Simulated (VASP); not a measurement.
# BaReO3 (Pm-3m) in VASP: single point with BLYP

Aim: the single point of BaReO3 with BLYP.

Program: VASP 6.6.1. These are calculated values, not measurements. Logs are shortened: lines on timing, memory, paths and dates and some standing lists are left out, and cuts for length are marked.

## Step 1: The cell of the first run

It takes space group Pm-3m (No. 221, cubic). Conventional cell: a = 4.065 Å, b = 4.065 Å, c = 4.065 Å, α = 90.00°, β = 90.00°, γ = 90.00°. Ba (site symmetry m-3m) has 12 O at 2.87 Å and 8 Re at 3.52 Å within 3.8 Å. Re (site symmetry m-3m) has 6 O at 2.03 Å within 2.7 Å. O (site symmetry 4/mmm) has 2 Re at 2.03 Å within 2.7 Å.

## Step 2: Single point, BLYP

Input file INCAR:

```
  AGGAC = 1.0
  AGGAX = 1.0
  ALDAC = 0.0
  ALDAX = 1.0
  ALGO = Normal
  EDIFF = 1E-6
  ENCUT = 600
  GGA = B5
  GGA_COMPAT = False
  ISIF = 2
  ISMEAR = -1
  LASPH = True
  LCHARG = True
  LELF = True
  LREAL = False
  LVHAR = True
  LWAVE = False
  NBANDS = 26
  NELM = 120
  PREC = Accurate
  SIGMA = 0.15
```

Input file KPOINTS:

```
k-points
0
Gamma
  5 5 5
```

Input file POSCAR:

```
BaReO3
1.0
    4.0647320000      0.0000000000      0.0000000000
    0.0000000000      4.0647320000      0.0000000000
    0.0000000000      0.0000000000      4.0647320000
Ba Re O
1 1 3
Direct
    0.0000000000      0.0000000000      0.0000000000
    0.5000000000      0.5000000000      0.5000000000
    0.5000000000      0.5000000000      0.0000000000
    0.5000000000      0.0000000000      0.5000000000
    0.0000000000      0.5000000000      0.5000000000
```

Potentials or basis: VASP PAW PBE potentials, release 64 (Ba_sv, Re, O).

Started as:

```console
cat potpaw_PBE.64/Ba_sv/POTCAR potpaw_PBE.64/Re/POTCAR potpaw_PBE.64/O/POTCAR > POTCAR
mpirun -np 1 vasp_std > vasp.out
```

OUTCAR:

```text
EDIFF = 1E-6
   ENCUT = 600
   GGA = B5
   ISIF = 2
   ISMEAR = -1
   LASPH = True
   LREAL = False
   NELM = 120
   PREC = Accurate

 ion  position               nearest neighbor table
   1  0.000  0.000  0.000-   3 2.87   4 2.87   5 2.87   4 2.87   5 2.87   3 2.87   5 2.87   5 2.87
                             3 2.87   4 2.87   4 2.87   3 2.87   2 3.52   2 3.52   2 3.52   2 3.52
   2  0.500  0.500  0.500-   3 2.03   4 2.03   5 2.03   3 2.03   4 2.03   5 2.03   1 3.52   1 3.52
                             1 3.52   1 3.52   1 3.52   1 3.52   1 3.52   1 3.52
   3  0.500  0.500  0.000-   2 2.03   2 2.03   1 2.87   1 2.87   1 2.87   1 2.87
   4  0.500  0.000  0.500-   2 2.03   2 2.03   1 2.87   1 2.87   1 2.87   1 2.87
   5  0.000  0.500  0.500-   2 2.03   2 2.03   1 2.87   1 2.87   1 2.87   1 2.87

  LATTYP: Found a simple cubic cell.
 ALAT       =     4.0647320000

  Lattice vectors:

 A1 = (   4.0647320000,   0.0000000000,   0.0000000000)
 A2 = (   0.0000000000,   4.0647320000,   0.0000000000)
 A3 = (   0.0000000000,   0.0000000000,   4.0647320000)

Analysis of symmetry for initial positions (statically):
=====================================================================
 Subroutine PRICEL returns:
 Original cell was already a primitive cell.

 Routine SETGRP: Setting up the symmetry group for a
 simple cubic supercell.

 Subroutine GETGRP returns: Found 48 space group operations
 (whereof 48 operations were pure point group operations)
 out of a pool of 48 trial point group operations.

The static configuration has the point symmetry O_h .

Analysis of symmetry for dynamics (positions and initial velocities):
=====================================================================
 Subroutine PRICEL returns:
 Original cell was already a primitive cell.

 Routine SETGRP: Setting up the symmetry group for a
 simple cubic supercell.

 Subroutine GETGRP returns: Found 48 space group operations
 (whereof 48 operations were pure point group operations)
 out of a pool of 48 trial point group operations.

The dynamic configuration has the point symmetry O_h .

 Subroutine INISYM returns: Found 48 space group operations
 (whereof 48 operations are pure point group operations),
 and found     1 'primitive' translations

----------------------------------------------------------------------------------------

                                     Primitive cell

  volume of cell :      67.1577

  direct lattice vectors                    reciprocal lattice vectors
     4.064732000  0.000000000  0.000000000     0.246018680  0.000000000  0.000000000
     0.000000000  4.064732000  0.000000000     0.000000000  0.246018680  0.000000000
     0.000000000  0.000000000  4.064732000     0.000000000  0.000000000  0.246018680

  length of vectors
     4.064732000  4.064732000  4.064732000     0.246018680  0.246018680  0.246018680

  position of ions in fractional coordinates (direct lattice)
     0.000000000  0.000000000  0.000000000
     0.500000000  0.500000000  0.500000000
     0.500000000  0.500000000  0.000000000
     0.500000000  0.000000000  0.500000000
     0.000000000  0.500000000  0.500000000

  ion indices of the primitive-cell ions
   primitive index   ion index
                 1           1
                 2           2
                 3           3
                 4           4
                 5           5

----------------------------------------------------------------------------------------

 KPOINTS: k-points

Automatic generation of k-mesh.
 Grid dimensions read from file:
 generate k-points for:    5    5    5

 Generating k-lattice:

  Cartesian coordinates                     Fractional coordinates (reciprocal lattice)
     0.049203736  0.000000000  0.000000000     0.200000000  0.000000000  0.000000000
     0.000000000  0.049203736  0.000000000     0.000000000  0.200000000  0.000000000
     0.000000000  0.000000000  0.049203736     0.000000000  0.000000000  0.200000000

  Length of vectors
     0.049203736  0.049203736  0.049203736

  Shift w.r.t. Gamma in fractional coordinates (k-lattice)
     0.000000000  0.000000000  0.000000000

 Subroutine IBZKPT returns following result:
 ===========================================

 Found     10 irreducible k-points:

 Following reciprocal coordinates:
            Coordinates               Weight
  0.000000  0.000000  0.000000      1.000000
  0.200000  0.000000  0.000000      6.000000
  0.400000  0.000000  0.000000      6.000000
  0.200000  0.200000  0.000000     12.000000
  0.400000  0.200000  0.000000     24.000000
  0.400000  0.400000  0.000000     12.000000
  0.200000  0.200000  0.200000      8.000000
  0.400000  0.200000  0.200000     24.000000
  0.400000  0.400000  0.200000     24.000000
  0.400000  0.400000  0.400000      8.000000
   k-points           NKPTS =     10   k-points in BZ     NKDIM =     10   number of bands    NBANDS=     26
   number of dos      NEDOS =    301   number of ions     NIONS =      5
   total plane-waves  NPLWV =  32768
   dimension x,y,z NGX =    32 NGY =   32 NGZ =   32
   dimension x,y,z NGXF=    64 NGYF=   64 NGZF=   64
   ions per type =               1   1   3
   NGX,Y,Z   is equivalent  to a cutoff of  13.09, 13.09, 13.09 a.u.
   NGXF,Y,Z  is equivalent  to a cutoff of  26.18, 26.18, 26.18 a.u.
 SYSTEM =  unknown system
   PREC   = accura    normal or accurate (medium, high low for compatibility)
   ISTART =      0    job   : 0-new  1-cont  2-samecut
   ICHARG =      2    charge: 1-file 2-atom 10-const
   ISPIN  =      1    spin polarized calculation?
   LNONCOLLINEAR =      F non collinear calculations
   LSORBIT =      F    spin-orbit coupling
   LASPH  =      T    aspherical Exc in radial PAW
   ENCUT  =  600.0 eV  44.10 Ry    6.64 a.u.   8.12  8.12  8.12*2*pi/ulx,y,z
   NELM   =    120;   NELMIN=  2; NELMDL= -5     # of ELM steps
   EDIFF  = 0.1E-05   stopping-criterion for ELM
   LREAL  =      F    real-space projection
   EDIFFG = 0.1E-04   stopping-criterion for IOM
   NSW    =      0    number of steps for IOM
   IBRION =     -1    ionic relax: 0-MD 1-quasi-New 2-CG
   NFREE  =      0    steps in history (QN), initial steepest desc. (CG)
   ISIF   =      2    stress and relaxation
   ISYM   =      2    0-nonsym 1-usesym 2-fastsym
   POTIM  = 0.5000    time-step for ionic-motion
   TEBEG  =    0.0;   TEEND  =   0.0 temperature during run
   PSTRESS=    0.0 pullay stress
   NELECT =      35.0000    total number of electrons
   NUPDOWN=      -1.0000    fix difference up-down
   EMIN   =  10.00;   EMAX   =-10.00  energy-range for DOS
   EFERMI =   0.00;   METHOD = LEGACY
   ISMEAR =    -1;   SIGMA  =   0.15  broadening in eV -4-tet -1-fermi 0-gaus
   EFERMI_NEDOS =   21; number of points for ismear=-14 and -15
   IALGO  =     38    algorithm
   IMIX   =      4    mixing-type and parameters
     AMIX     =   0.40;   BMIX     =  1.00
     AMIX_MAG =   1.60;   BMIX_MAG =  1.00
  volume/ion in A,a.u.               =      13.43        90.64
  Fermi-wavevector in a.u.,A,eV,Ry     =   1.317444  2.489609 23.615081  1.735659
  Thomas-Fermi vector in A             =   2.447485
   LORBIT       =      0    0 simple, 1 ext, 2 COOP (PROOUT), +10 PAW based schemes
   GGA     = B5    functional components
   LHFCALC =     F    Hartree Fock is set to
   AEXX    =    0.0000 exact exchange contribution
   IVDW    =     0    specifies the selected vdW correction
   LEPSILON=     F    determine dielectric tensor
   LRPA    =     F    only Hartree local field effects (RPA)
 non-spin polarized calculation
  energy-cutoff  :      600.00
  volume of cell :       67.16
 maximum number of plane-waves:      2257
   NGX = 17   NGY = 17   NGZ = 17

 number of electron      35.0000019 magnetization

 Free energy of the ion-electron system (eV)
  ---------------------------------------------------
  ext. energy  EPLUGINS =         0.00000000
  ---------------------------------------------------
  free energy    TOTEN  =       -36.62732935 eV

  energy without entropy =      -36.38735878  energy(sigma->0) =      -36.50734407

 E-fermi :   6.4313     XC(G=0): -10.7998

 val. band max:        6.4146157255   @ k =   0.4000   0.2000   0.0000
 cond. band min:       6.4565132847   @ k =   0.4000   0.4000   0.0000
 fundamental gap:      0.0418975593
 Fermi energy:         6.4312688460

 k-point     1 :       0.0000    0.0000    0.0000
  band No.  band energies     occupation
      1     -21.5234      2.00000
      2     -13.9413      2.00000
      3     -13.2829      2.00000
      4     -13.2829      2.00000
      5      -6.7093      2.00000
      6      -6.7093      2.00000
[... 18 lines left out ...]
     25      12.0858      0.00000
     26      12.0858      0.00000

 k-point     2 :       0.2000    0.0000    0.0000
  band No.  band energies     occupation
      1     -21.4908      2.00000
      2     -13.9459      2.00000
      3     -13.2731      2.00000
      4     -13.1822      2.00000
      5      -6.6667      2.00000
      6      -6.6667      2.00000
[... 18 lines left out ...]
     25      11.8543      0.00000
     26      12.3472      0.00000

 k-point     3 :       0.4000    0.0000    0.0000
  band No.  band energies     occupation
      1     -21.4368      2.00000
      2     -14.0511      2.00000
      3     -13.2570      2.00000
      4     -12.8775      2.00000
      5      -6.5956      2.00000
      6      -6.5956      2.00000
[... 166 lines left out ...]
 k-point     9 :       0.4000    0.4000    0.2000
  band No.  band energies     occupation
      1     -21.3564      2.00000
      2     -13.4323      2.00000
      3     -12.9853      2.00000
      4     -12.9826      2.00000
      5      -6.9563      2.00000
      6      -6.9484      2.00000
[... 18 lines left out ...]
     25      12.5300      0.00000
     26      13.0970      0.00000

 k-point    10 :       0.4000    0.4000    0.4000
  band No.  band energies     occupation
      1     -21.3250      2.00000
      2     -13.0520      2.00000
      3     -12.9141      2.00000
      4     -12.9141      2.00000
      5      -7.2397      2.00000
      6      -7.2396      2.00000
[... 18 lines left out ...]
     25      12.9241      0.00000
     26      12.9250      0.00000

------------------------ aborting loop because EDIFF is reached ----------------------------------------

  FORCE on cell =-STRESS in cart. coord.  units (eV):
  Direction    XX          YY          ZZ          XY          YZ          ZX
  --------------------------------------------------------------------------------------
  -------------------------------------------------------------------------------------
  Total        3.4626606      3.4626606      3.4626606     -0.0000000     -0.0000000     -0.0000000
  in kB       82.6085049     82.6085049     82.6085049     -0.0000000     -0.0000000     -0.0000000
  external PRESSURE =      82.6085049 kB  Pullay stress =       0.0000000 kB

 VOLUME and BASIS-vectors are now :
 -----------------------------------------------------------------------------
  energy-cutoff  :      600.00
  volume of cell :       67.16
      direct lattice vectors                 reciprocal lattice vectors
     4.064732000  0.000000000  0.000000000     0.246018680  0.000000000  0.000000000
     0.000000000  4.064732000  0.000000000     0.000000000  0.246018680  0.000000000
     0.000000000  0.000000000  4.064732000     0.000000000  0.000000000  0.246018680

 POSITION                                       TOTAL-FORCE (eV/Angst)
 -----------------------------------------------------------------------------------
      0.00000      0.00000      0.00000         0.000000      0.000000      0.000000
      2.03237      2.03237      2.03237         0.000000      0.000000      0.000000
      2.03237      2.03237      0.00000         0.000000      0.000000      0.000000
      2.03237      0.00000      2.03237         0.000000      0.000000      0.000000
      0.00000      2.03237      2.03237         0.000000      0.000000      0.000000
 -----------------------------------------------------------------------------------
    total drift:                                0.000000     -0.000000     -0.000000

  FREE ENERGIE OF THE ION-ELECTRON SYSTEM (eV)
  ---------------------------------------------------
  free  energy   TOTEN  =       -36.6273293500 eV

  energy  without entropy=      -36.3873587824  energy(sigma->0) =      -36.50734407
```

Run time: 44 s. Hardware: 1 thread of Intel Xeon 8481C, shared host; peak memory 0.19 GiB.

What came out:

| Item | Value |
| --- | --- |
| Free energy | -36.6273 eV |
| Pressure | 8.3 GPa |
| Band gap on the k mesh | zero (an odd number of electrons rules out a gap without spin polarisation) |

Caveat: the cell stands under pressure; the PAW data sets were made with another functional, which shifts forces and pressure a little; spin-orbit coupling is left out, which moves the levels of the heavy elements; an odd number of electrons without spin polarisation forces a metal; a magnetic or distorted state may lie lower.

The gap in the log of VASP goes by the Fermi energy; the results here count the filled bands.